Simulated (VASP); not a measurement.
# Sr4Mg2Cl in VASP: a series of runs, part 2 of 2

VASP 6.6.1. The steps go on from the part before.

**5. Single point, PBE+D3(BJ)**

The input, INCAR:

```
SYSTEM = Sr4Mg2Cl
PREC = Accurate
ENCUT = 520
EDIFF = 1E-6
ISMEAR = 0
SIGMA = 0.1
LREAL = .FALSE.
LASPH = .TRUE.
NELM = 120
ALGO = Normal
ISIF = 2
LWAVE = .FALSE.
LCHARG = .FALSE.
LDIPOL = .TRUE.
IDIPOL = 3
DIPOL = 0.5 0.5 0.299
GGA = PE
IVDW = 12
NBANDS = 34
GGA_COMPAT = .FALSE.
NELMDL = -8
```

The input, KPOINTS:

```
Automatic mesh
0
G
  5 4 1
  0 0 0
```

The input, POSCAR:

```
Sr4Mg2Cl
1.0
    5.8527442779      0.0000000000      0.0000000000
   -2.9263721389      7.1261032993      0.0000000000
    0.0000000000      0.0000000000     19.8768376566
Sr Mg Cl
4 2 1
Direct
    0.6433124872      0.2864923775      0.2012392549
    0.3568201097      0.7135076225      0.2012392549
    0.1451680504      0.2903506050      0.3459724215
    0.8549707670      0.7096494161      0.3459724153
    0.0000662984      0.0000000000      0.2012392549
    0.5000755303      0.0000001759      0.3390821908
    0.8118347170      1.1236839383      0.4566540117
```

Potentials or basis: VASP PAW PBE potentials, release 64 (Sr_sv, Mg, Cl).

On the command line:

```
$ cat potpaw_PBE.64/Sr_sv/POTCAR potpaw_PBE.64/Mg/POTCAR potpaw_PBE.64/Cl/POTCAR > POTCAR
$ mpirun -np 1 vasp_std > vasp.out
```

OUTCAR:

```text
SYSTEM = Sr4Mg2Cl
   PREC = Accurate
   ENCUT = 520
   EDIFF = 1E-6
   ISMEAR = 0
   LREAL = .FALSE.
   LASPH = .TRUE.
   NELM = 120
   ISIF = 2
   GGA = PE
   IVDW = 12
   NELMDL = -8
 IVDW          = 12

 ion  position               nearest neighbor table
   1  0.643  0.286  0.201-   6 3.42   5 3.57   5 3.57   2 4.08   3 4.10   3 4.10   4 4.17   2 4.22
                             2 4.22
   2  0.357  0.714  0.201-   6 3.42   5 3.57   5 3.57   1 4.08   4 4.10   4 4.10   3 4.17   1 4.22
                             1 4.22
   3  0.145  0.290  0.346-   7 2.90   5 3.54   6 3.59   6 3.59   1 4.10   1 4.10   4 4.14   2 4.17
                             4 4.18   4 4.18
   4  0.855  0.710  0.346-   5 3.54   6 3.59   6 3.59   2 4.10   2 4.10   3 4.14   1 4.17   3 4.18
                             3 4.18
   5  0.000  0.000  0.201-   4 3.54   3 3.54   1 3.57   2 3.57   2 3.57   1 3.57
   6  0.500  0.000  0.339-   7 2.89   1 3.42   2 3.42   3 3.59   4 3.59   4 3.59   3 3.59
   7  0.812  0.124  0.457-   6 2.89   3 2.90

  LATTYP: Found a base centered orthorhombic cell.
 ALAT       =     5.8527442779
 B/A-ratio  =     2.4351322938
 C/A-ratio  =     3.3961568647

  Lattice vectors:

 A1 = (   2.9263721389,  -7.1261032993,   0.0000000000)
 A2 = (   2.9263721390,   7.1261032993,   0.0000000000)
 A3 = (   0.0000000000,   0.0000000000,  19.8768376566)

Analysis of symmetry for initial positions (statically):
=====================================================================
 Subroutine PRICEL returns:
 Original cell was already a primitive cell.

 Routine SETGRP: Setting up the symmetry group for a
 base centered orthorhombic supercell.

 Subroutine GETGRP returns: Found  1 space group operations
 (whereof  1 operations were pure point group operations)
 out of a pool of  8 trial point group operations.

The static configuration has the point symmetry C_1 .

Analysis of symmetry for dynamics (positions and initial velocities):
=====================================================================
 Subroutine PRICEL returns:
 Original cell was already a primitive cell.

 Routine SETGRP: Setting up the symmetry group for a
 base centered orthorhombic supercell.

 Subroutine GETGRP returns: Found  1 space group operations
 (whereof  1 operations were pure point group operations)
 out of a pool of  8 trial point group operations.

The dynamic configuration has the point symmetry C_1 .

 Subroutine INISYM returns: Found  1 space group operations
 (whereof  1 operations are pure point group operations),
 and found     1 'primitive' translations

----------------------------------------------------------------------------------------

                                     Primitive cell

  volume of cell :     829.0084

  direct lattice vectors                    reciprocal lattice vectors
     5.852744278  0.000000000  0.000000000     0.170860019  0.070164574  0.000000000
    -2.926372139  7.126103299  0.000000000     0.000000000  0.140329147  0.000000000
     0.000000000  0.000000000 19.876837657     0.000000000  0.000000000  0.050309814

  length of vectors
     5.852744278  7.703570739 19.876837657     0.184705749  0.140329147  0.050309814

  position of ions in fractional coordinates (direct lattice)
     0.643312487  0.286492377  0.201239255
     0.356820110  0.713507623  0.201239255
[... 78 lines left out ...]
   number of dos      NEDOS =    301   number of ions     NIONS =      7
   total plane-waves  NPLWV = 432000
   dimension x,y,z NGX =    48 NGY =   60 NGZ =  150
   dimension x,y,z NGXF=    96 NGYF=  120 NGZF=  300
   ions per type =               4   2   1
   NGX,Y,Z   is equivalent  to a cutoff of  13.63, 12.95, 12.55 a.u.
   NGXF,Y,Z  is equivalent  to a cutoff of  27.27, 25.90, 25.09 a.u.
 SYSTEM =  Sr4Mg2Cl
   PREC   = accura    normal or accurate (medium, high low for compatibility)
   ISTART =      0    job   : 0-new  1-cont  2-samecut
   ICHARG =      2    charge: 1-file 2-atom 10-const
   ISPIN  =      1    spin polarized calculation?
   LNONCOLLINEAR =      F non collinear calculations
   LSORBIT =      F    spin-orbit coupling
   LASPH  =      T    aspherical Exc in radial PAW
   ENCUT  =  520.0 eV  38.22 Ry    6.18 a.u.  10.88 14.32 36.96*2*pi/ulx,y,z
   NELM   =    120;   NELMIN=  2; NELMDL= -8     # of ELM steps
   EDIFF  = 0.1E-05   stopping-criterion for ELM
   LREAL  =      F    real-space projection
   EDIFFG = 0.1E-04   stopping-criterion for IOM
   NSW    =      0    number of steps for IOM
   IBRION =     -1    ionic relax: 0-MD 1-quasi-New 2-CG
   NFREE  =      0    steps in history (QN), initial steepest desc. (CG)
   ISIF   =      2    stress and relaxation
   ISYM   =      2    0-nonsym 1-usesym 2-fastsym
   POTIM  = 0.5000    time-step for ionic-motion
   TEBEG  =    0.0;   TEEND  =   0.0 temperature during run
   PSTRESS=    0.0 pullay stress
   NELECT =      51.0000    total number of electrons
   NUPDOWN=      -1.0000    fix difference up-down
   EMIN   =  10.00;   EMAX   =-10.00  energy-range for DOS
   EFERMI =   0.00;   METHOD = LEGACY
   ISMEAR =     0;   SIGMA  =   0.10  broadening in eV -4-tet -1-fermi 0-gaus
   EFERMI_NEDOS =   21; number of points for ismear=-14 and -15
   IALGO  =     38    algorithm
   IMIX   =      4    mixing-type and parameters
     AMIX     =   0.40;   BMIX     =  1.00
     AMIX_MAG =   1.60;   BMIX_MAG =  1.00
  volume/ion in A,a.u.               =     118.43       799.20
  Fermi-wavevector in a.u.,A,eV,Ry     =   0.646267  1.221267  5.682621  0.417661
  Thomas-Fermi vector in A             =   1.714194
   LORBIT       =      0    0 simple, 1 ext, 2 COOP (PROOUT), +10 PAW based schemes
   GGA     = PE    functional components
   LHFCALC =     F    Hartree Fock is set to
   AEXX    =    0.0000 exact exchange contribution
   IVDW    =    12    specifies the selected vdW correction
   LEPSILON=     F    determine dielectric tensor
   LRPA    =     F    only Hartree local field effects (RPA)
 non-spin polarized calculation
 Gauss-broadening in eV      SIGMA  =   0.10
  energy-cutoff  :      520.00
  volume of cell :      829.01
 maximum number of plane-waves:     22355
 NGX is ok and might be reduce to    48
   NGX = 21   NGY = 29   NGZ = 73

 number of electron      50.9999999 magnetization

 dipolmoment           0.000000      0.000000      0.291235 electrons x Angstroem

 Free energy of the ion-electron system (eV)
  ---------------------------------------------------
  ext. energy  EPLUGINS =         0.00000000
  ---------------------------------------------------
  free energy    TOTEN  =       -12.47345044 eV

  energy without entropy =      -12.43397594  energy(sigma->0) =      -12.45371319

 E-fermi :  -1.5092     XC(G=0):  -3.3052

 val. band max:       -1.5139553139   @ k =  -0.2000   0.2500   0.0000
 cond. band min:      -1.4910137332   @ k =   0.4000   0.2500   0.0000
 fundamental gap:      0.0229415807
 Fermi energy:        -1.5092044129

 k-point     1 :       0.0000    0.0000    0.0000
  band No.  band energies     occupation
      1     -38.2694      2.00000
      2     -38.0931      2.00000
      3     -38.0725      2.00000
      4     -37.8391      2.00000
      5     -20.3156      2.00000
      6     -20.2607      2.00000
[... 396 lines left out ...]
     33       0.1291      0.00000
     34       0.3775      0.00000

------------------------ aborting loop because EDIFF is reached ----------------------------------------

 vacuum level on the upper side and lower side of the slab       (xc-potential included)         0.532        -0.729

 Edisp (eV)   -0.92947

 E8    (eV) :    -0.4917

  FORCE on cell =-STRESS in cart. coord.  units (eV):
  Direction    XX          YY          ZZ          XY          YZ          ZX
  --------------------------------------------------------------------------------------
  -------------------------------------------------------------------------------------
  Total      -0.66151    -1.16158    -1.25009    -0.14299    -0.44764     0.18872
  in kB      -1.27847    -2.24492    -2.41597    -0.27635    -0.86513     0.36472
  external pressure =       -1.98 kB  Pullay stress =        0.00 kB

 VOLUME and BASIS-vectors are now :
 -----------------------------------------------------------------------------
  energy-cutoff  :      520.00
  volume of cell :      829.01
      direct lattice vectors                 reciprocal lattice vectors
     5.852744278  0.000000000  0.000000000     0.170860019  0.070164574  0.000000000
    -2.926372139  7.126103299  0.000000000     0.000000000  0.140329147  0.000000000
     0.000000000  0.000000000 19.876837657     0.000000000  0.000000000  0.050309814

 POSITION                                       TOTAL-FORCE (eV/Angst)
 -----------------------------------------------------------------------------------
      2.92676      2.04157      4.00000         0.008849      0.129022     -0.257307
      0.00039      5.08453      4.00000         0.024774     -0.076685     -0.098394
     -0.00004      2.06907      6.87684        -0.265550     -0.096853      0.418947
      2.92723      5.05704      6.87684        -0.052319      0.117553      0.199416
      0.00039      0.00000      4.00000        -0.064862     -0.002087      0.189242
      2.92681      0.00000      6.73988         0.286538      0.062816      0.303395
      4.38952      0.88138      9.07684         0.062569     -0.133766     -0.755299
 -----------------------------------------------------------------------------------
    total drift:                                0.000143      0.000140     -0.000155

  FREE ENERGIE OF THE ION-ELECTRON SYSTEM (eV)
  ---------------------------------------------------
  free  energy   TOTEN  =       -13.4029173077 eV

  energy  without entropy=      -13.3634428036  energy(sigma->0) =      -13.38318006

 vacuum level on the upper side and lower side of the slab         2.442         1.147
```

Wall time 23 min (1 thread of Intel Xeon 8259CL, shared host); peak memory 1 GiB.

What came out:

| Quantity | Value |
| --- | --- |
| Free energy | -13.4029 eV |
| Largest force | 0.770 eV/Å |
| Band gap on the k mesh | zero (an odd number of electrons rules out a gap without spin polarisation) |
| Dispersion energy per atom | -0.133 eV |

Forces in eV/Å, atoms in the order of the input:
```
Sr   0.009  0.129 -0.257
Sr   0.025 -0.077 -0.098
Sr  -0.266 -0.097  0.419
Sr  -0.052  0.118  0.199
Mg  -0.065 -0.002  0.189
Mg   0.287  0.063  0.303
Cl   0.063 -0.134 -0.755
```

Caveat: an odd number of electrons without spin polarisation forces a metal; a magnetic or distorted state may lie lower.

**6. Overview**

| cell | gap on the mesh (eV) | largest force (eV/Å) |
| --- | --- | --- |
| as given, atomic positions A | none | 0.82 |
| as given, atomic positions B | none | 0.76 |
| as given, atomic positions C | none | 3.88 |
| as given, atomic positions D | none | 0.77 |

Alike in all rows: task single point; level PBE+D3(BJ); potentials or basis VASP PAW PBE potentials, release 64 (Sr_sv, Mg, Cl); no spin polarisation; k mesh 5 × 4 × 1; cutoff (eV) 520; smearing gaussian 0.1 eV.

Caveats: an odd number of electrons without spin polarisation forces a metal; a magnetic or distorted state may lie lower.

Total energies depend on the potentials used, so only differences within one code and one set of settings carry meaning.
